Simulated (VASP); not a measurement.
# Y7CdP8O32 (a cell with a defect) in VASP: a series of runs, part 2 of 2

VASP 6.6.1.

## Step 3: Electric field gradients, HSE06, collinear spin

POSCAR

```
Y7CdP8O32
1.0
    0.0000000000      6.8918145282      6.0013782921
    6.8918145282      0.0000000000      6.0013782921
    6.8918145282      6.8918145282      0.0000000000
Y Cd P O
7 1 8 32
Direct
   -0.0042070443     -0.0016414580      0.0007889969
    0.2505290344      0.2504109093      0.2495536121
    0.7512044350      0.7497761670      0.7488846232
    0.1261450086      0.6296091472      0.8738591383
    0.3798154021      0.8649161111      0.1344289427
    0.6304307358      0.1252962375      0.3695587911
    0.8690428786      0.3773589077      0.6219684271
    0.5050369912      0.5015849426      0.4973457483
    0.1244588163      0.6243868803      0.3748753239
    0.3764961728      0.8776015076      0.6231817032
    0.6225512625      0.1244749343      0.8748049507
    0.8780620982      0.3760146071      0.1215712402
    0.0005150985      0.0003750208      0.4990312497
    0.2448946501      0.2544988945      0.7446919087
    0.5006390199      0.5002623144     -0.0010838441
    0.7513239198      0.7498019547      0.2493583806
    0.0792650597      0.2574904420      0.7415561214
    0.3331525383      0.5077940169      0.9927215794
    0.5866362683      0.7610843698      0.2378521524
    0.8344508029      0.0064712042      0.4914057534
    0.2113776454      0.8886060353      0.7915476585
    0.4553965019      0.1306308782      0.0427242373
    0.7112007437      0.3780725136      0.2877584879
    0.9567638503      0.6322331217      0.5414658618
    0.1311581176      0.4578610130      0.3669692890
    0.3778177318      0.7115255542      0.6209657851
    0.6293138504      0.9567381054      0.8684662358
    0.8922007931      0.2077461444      0.1104610024
    0.0070419027      0.8347318564      0.6671892147
    0.2601974856      0.0869275858      0.9124092749
    0.5095540733      0.3322265119      0.1646705058
    0.7631115167      0.5853776969      0.4138467273
    0.1676108266      0.9923940762      0.3325461973
    0.4136859749      0.2351861547      0.5867740616
    0.6670804326      0.4936988900      0.8318271143
    0.9191150039      0.7442459025      0.0807670564
    0.0451471997      0.3700810740      0.1282980528
    0.2903500610      0.6146003331      0.3846673156
    0.5444744847      0.8707910922      0.6290014652
    0.7896984536      0.1157853563      0.8833162081
    0.1189710195      0.7922510632      0.2070635356
    0.3694272862      0.0444049592      0.4559684438
    0.6164825921      0.2905414650      0.7090012791
    0.8704624288      0.5433318027      0.9549060474
    0.2362005055      0.4125777442      0.7639372110
    0.4931654015      0.6668361667      0.0068039225
    0.7447769679      0.9185143520      0.2548369799
    0.9931604846      0.1676139950      0.5054742030
```

INCAR.step1

```
SYSTEM = Y7CdP8O32
ALGO = Normal
EDIFF = 1E-5
ENCUT = 520
GGA = PE
ISIF = 2
ISMEAR = 0
ISPIN = 2
LASPH = .True.
LCHARG = .False.
LMAXMIX = 4
LORBIT = 11
LREAL = Auto
LUSENCCL = .False.
LWAVE = .True.
MAGMOM = 0 0 0 0 0 0 0 0.01 0 0 0 0 0 -0.01 0 0 0 0 0 0 0.02 0.01 0.01 0 0 0.01 0.01 0.02 0.01 0.33 0.01 0 0.01 0.18 0.01 0 0.02 0.01 0.02 0.01 0 0 0 0 0.18 0.01 0 0.01
NBANDS = 194
NELM = 150
NUPDOWN = 1.0
PREC = Accurate
SIGMA = 0.01
```

INCAR.step2

```
SYSTEM = Y7CdP8O32
ALGO = Normal
EDIFF = 1E-8
ENCUT = 520
GGA = PE
HFSCREEN = 0.2079
ISIF = 2
ISMEAR = 0
ISPIN = 2
ISTART = 1
LASPH = .True.
LCHARG = .False.
LEFG = .True.
LHFCALC = .True.
LMAXMIX = 4
LORBIT = 11
LREAL = Auto
LUSENCCL = .False.
LWAVE = .False.
MAGMOM = 0 0 0 0 0 0 0 0.01 0 0 0 0 0 -0.01 0 0 0 0 0 0 0.02 0.01 0.01 0 0 0.01 0.01 0.02 0.01 0.33 0.01 0 0.01 0.18 0.01 0 0.02 0.01 0.02 0.01 0 0 0 0 0.18 0.01 0 0.01
NBANDS = 194
NELM = 150
NUPDOWN = 1.0
PREC = Accurate
PRECFOCK = Fast
SIGMA = 0.01
```

KPOINTS

```
k-points
0
Gamma
  1 1 1
  0 0 0
```

Potentials or basis: VASP PAW PBE potentials, release 64 (Y_sv, Cd, P, O).

On the command line:

```bash
$ cat potpaw_PBE.64/Y_sv/POTCAR potpaw_PBE.64/Cd/POTCAR potpaw_PBE.64/P/POTCAR potpaw_PBE.64/O/POTCAR > POTCAR
$ cp INCAR.step1 INCAR
$ mpirun -np 1 vasp_std > vasp.out
$ cp INCAR.step2 INCAR
$ mpirun -np 1 vasp_std > vasp.out
```

OUTCAR:

```text
SYSTEM = Y7CdP8O32
   EDIFF = 1E-8
   ENCUT = 520
   GGA = PE
   HFSCREEN = 0.2079
   ISIF = 2
   ISMEAR = 0
   ISPIN = 2
   ISTART = 1
   LASPH = .True.
   LHFCALC = .True.
   LORBIT = 11
   LREAL = Auto
   NELM = 150
   NUPDOWN = 1.0
   PREC = Accurate
   PRECFOCK = Fast

 ion  position               nearest neighbor table
   1  0.996  0.998  0.001-  21 2.29  28 2.29  40 2.29  36 2.32  47 2.32  41 2.32  17 2.39  30 2.44
                            16 2.96  14 3.03   4 3.70   6 3.70   7 3.80   5 3.87
   2  0.251  0.250  0.250-  25 2.30  42 2.30  22 2.31  37 2.31  48 2.36  18 2.37  31 2.37  33 2.38
                            15 3.00  13 3.00   7 3.77   6 3.77   4 3.77   5 3.78
   3  0.751  0.750  0.749-  24 2.30  44 2.30  27 2.31  39 2.31  35 2.36  20 2.37  29 2.37  46 2.38
                            13 3.00  15 3.00   7 3.77   4 3.77   6 3.77   5 3.78
   4  0.126  0.630  0.874-  36 2.28  18 2.30  29 2.30  26 2.32  45 2.34  37 2.37  44 2.38  21 2.40
                            10 2.99  12 3.01   1 3.70   3 3.77   2 3.77   8 3.79
   5  0.380  0.865  0.134-  19 2.23  33 2.30  46 2.30  38 2.32  22 2.38  27 2.38  41 2.39  30 2.43
[... 821 lines left out ...]
 ion       V_xx      V_yy      V_zz     asymmetry (V_yy - V_xx)/ V_zz
----------------------------------------------------------------------
   1     -23.375    -1.716    25.091       0.863
   2      12.201     9.604   -21.805       0.119
   3      12.109     9.705   -21.814       0.110
   4      30.544     9.500   -40.044       0.526
   5      34.236     8.701   -42.936       0.595
   6      30.767     9.465   -40.232       0.529
[... 40 lines left out ...]
  47     -53.628   -35.042    88.670       0.210
  48     -47.537   -37.471    85.008       0.118
----------------------------------------------------------------------

           NMR quadrupolar parameters

 Cq : quadrupolar parameter    Cq=e*Q*V_zz/h
 eta: asymmetry parameters     (V_yy - V_xx)/ V_zz
 Q  : nuclear electric quadrupole moment in mb (millibarn)
----------------------------------------------------------------------
 ion       Cq(MHz)       eta       Q (mb)
----------------------------------------------------------------------
   1       0.061       0.863       1.000
   2      -0.053       0.119       1.000
   3      -0.053       0.110       1.000
   4      -0.097       0.526       1.000
   5      -0.104       0.595       1.000
   6      -0.097       0.529       1.000
[... 40 lines left out ...]
  47       0.214       0.210       1.000
  48       0.206       0.118       1.000
----------------------------------------------------------------------

 total charge

# of ion       s       p       d       f       tot
--------------------------------------------------
    1        2.143   6.446   0.850   0.148   9.586
    2        2.141   6.435   0.830   0.143   9.549
    3        2.141   6.435   0.831   0.143   9.550
    4        2.140   6.433   0.828   0.143   9.544
    5        2.141   6.435   0.837   0.145   9.558
    6        2.140   6.433   0.828   0.143   9.544
[... 40 lines left out ...]
   47        1.567   3.661   0.000   0.000   5.228
   48        1.569   3.657   0.000   0.000   5.226
--------------------------------------------------
tot         72.701 174.142  15.545   1.009 263.398

 magnetization (x)

# of ion       s       p       d       f       tot
--------------------------------------------------
    1       -0.000  -0.002  -0.005  -0.001  -0.008
    2       -0.000  -0.000  -0.001  -0.000  -0.002
    3       -0.000  -0.000  -0.001  -0.000  -0.002
    4       -0.000  -0.001  -0.001  -0.000  -0.003
    5       -0.000  -0.002  -0.004  -0.000  -0.006
    6       -0.000  -0.001  -0.001  -0.000  -0.003
[... 40 lines left out ...]
   47       -0.000   0.001   0.000   0.000   0.001
   48        0.000   0.006   0.000   0.000   0.006
--------------------------------------------------
tot          0.007   0.898  -0.006  -0.002   0.897
```

Run time: 27 min. Hardware: 1 × NVIDIA H100 80GB with 1 thread of AMD EPYC 7R13 (Zen 3), shared host; peak memory 1.8 GiB.

Results:

* Free energy: -473.8415 eV
* Pressure: 0.5 GPa
* Largest force: 0.176 eV/Å
* Net moment: 1.00 μB per cell
* Site moments: Y -0.01, -0.00 (each value once); Cd +0.00; P -0.00, -0.02 (each value once); O +0.00, +0.03, +0.02, +0.01, +0.33, +0.18, -0.00, +0.19 (each value once) μB
* Largest electric field gradient by atom: Y +25.1, -21.8, -40.0, -42.9, -40.2, -25.8 (each value once); Cd +24.7; P -12.9, -17.9, -15.4, -12.1, +28.6, +17.4 (each value once); O +86.2, +85.7, +87.4, +83.4, +84.5, +87.3, +86.9, -107.8, +85.0, -88.5, +88.6, +83.6, +88.0, +85.2, +87.7, +86.8, +89.5, -88.7, +88.7 (each value once) V/Å²
* Valence electrons inside the program's atomic spheres: Y 9.59, 9.55, 9.54, 9.56 (each value once); Cd 10.12; P 2.43, 2.44, 2.46 (each value once); O 5.23, 5.21, 5.22, 5.12, 5.17 (each value once)

Forces in eV/Å, atoms in the order of the input:
```
Y    0.001  0.014  0.028
Y    0.000  0.001  0.004
Y   -0.002  0.000 -0.002
Y   -0.020 -0.001 -0.010
Y   -0.005 -0.018  0.001
Y    0.022 -0.003 -0.013
Y   -0.001  0.003  0.008
Cd   0.009 -0.006 -0.046
P    0.002 -0.002 -0.001
P   -0.001 -0.002  0.006
P    0.005 -0.023 -0.001
P   -0.007  0.002  0.008
P    0.001 -0.005 -0.002
P   -0.002  0.061  0.022
P    0.005 -0.003 -0.003
P   -0.003  0.001 -0.021
O    0.001  0.055  0.065
O   -0.004  0.083  0.081
O    0.001  0.065  0.131
O    0.004  0.088  0.087
O   -0.079 -0.005  0.065
O   -0.080  0.005  0.084
O   -0.129  0.003  0.097
O   -0.077 -0.002  0.078
O    0.073 -0.002  0.077
O    0.133  0.003  0.097
O    0.077  0.008  0.081
O    0.079 -0.002  0.068
O   -0.001 -0.087  0.085
O    0.002 -0.076  0.044
O    0.000 -0.083  0.079
O    0.002 -0.068  0.129
O    0.086  0.000 -0.080
O    0.067 -0.020 -0.098
O    0.075 -0.002 -0.078
O    0.071  0.000 -0.071
O    0.002 -0.076 -0.079
O    0.000 -0.130 -0.088
O   -0.003 -0.076 -0.079
O    0.002 -0.073 -0.074
O    0.001  0.068 -0.078
O    0.002  0.087 -0.089
O   -0.005  0.145 -0.098
O    0.005  0.084 -0.086
O   -0.069 -0.014 -0.100
O   -0.083  0.003 -0.078
O   -0.072  0.000 -0.069
O   -0.086  0.000 -0.082
```

Stress tensor (GPa, compression positive):
```
0.25 0.01 0.01
0.01 0.30 0.08
0.01 0.08 0.94
```

Electric field gradients, principal values (V/Å²):
| atom | least | middle | greatest (by size) |
| --- | --- | --- | --- |
| 1 Y | -1.716 | -23.375 | 25.091 |
| 2 Y | 9.604 | 12.201 | -21.805 |
| 3 Y | 9.705 | 12.109 | -21.814 |
| 4 Y | 9.500 | 30.544 | -40.044 |
| 5 Y | 8.701 | 34.236 | -42.936 |
| 6 Y | 9.465 | 30.767 | -40.232 |
| 7 Y | 8.342 | 17.491 | -25.833 |
| 8 Cd | -8.456 | -16.283 | 24.738 |
| 9 P | 5.416 | 7.520 | -12.936 |
| 10 P | 7.388 | 10.541 | -17.929 |
| 11 P | 5.166 | 10.212 | -15.377 |
| 12 P | 7.345 | 10.572 | -17.917 |
| 13 P | 5.361 | 6.756 | -12.117 |
| 14 P | -9.200 | -19.358 | 28.558 |
| 15 P | 5.349 | 6.781 | -12.131 |
| 16 P | -7.184 | -10.197 | 17.381 |
| 17 O | -32.920 | -53.270 | 86.189 |
| 18 O | -36.868 | -48.845 | 85.713 |
| 19 O | -36.384 | -50.984 | 87.368 |
| 20 O | -36.884 | -48.858 | 85.743 |
| 21 O | -30.882 | -52.516 | 83.398 |
| 22 O | -36.689 | -47.778 | 84.467 |
| 23 O | -32.732 | -54.573 | 87.305 |
| 24 O | -35.914 | -50.940 | 86.854 |
| 25 O | -35.916 | -50.935 | 86.852 |
| 26 O | -32.750 | -54.515 | 87.264 |
| 27 O | -36.689 | -47.774 | 84.464 |
| 28 O | -30.902 | -52.518 | 83.420 |
| 29 O | -38.882 | -45.664 | 84.546 |
| 30 O | 32.250 | 75.539 | -107.789 |
| 31 O | -38.881 | -45.628 | 84.508 |
| 32 O | -36.342 | -50.938 | 87.280 |
| 33 O | -37.837 | -47.206 | 85.043 |
| 34 O | 28.596 | 59.879 | -88.475 |
| 35 O | -37.440 | -47.516 | 84.956 |
| 36 O | -35.021 | -53.628 | 88.649 |
| 37 O | -38.619 | -45.021 | 83.640 |
| 38 O | -38.423 | -49.616 | 88.038 |
| 39 O | -38.621 | -45.001 | 83.622 |
| 40 O | -39.026 | -46.151 | 85.177 |
| 41 O | -35.232 | -52.500 | 87.732 |
| 42 O | -35.733 | -51.041 | 86.774 |
| 43 O | -37.618 | -51.848 | 89.465 |
| 44 O | -35.741 | -51.031 | 86.771 |
| 45 O | 28.855 | 59.830 | -88.686 |
| 46 O | -37.828 | -47.189 | 85.017 |
| 47 O | -35.042 | -53.628 | 88.670 |
| 48 O | -37.471 | -47.537 | 85.008 |

Caveat: the k points lie up to 0.83 Å⁻¹ apart, too coarse for converged energies, forces and pressures; without QUAD_EFG the Cq values of the log hold for a quadrupole moment of 1 mb, not for the nuclei; the PAW data sets were made with another functional, which shifts forces and pressure a little; the total moment is fixed, so each spin has its own Fermi level and the state may be an excited one.
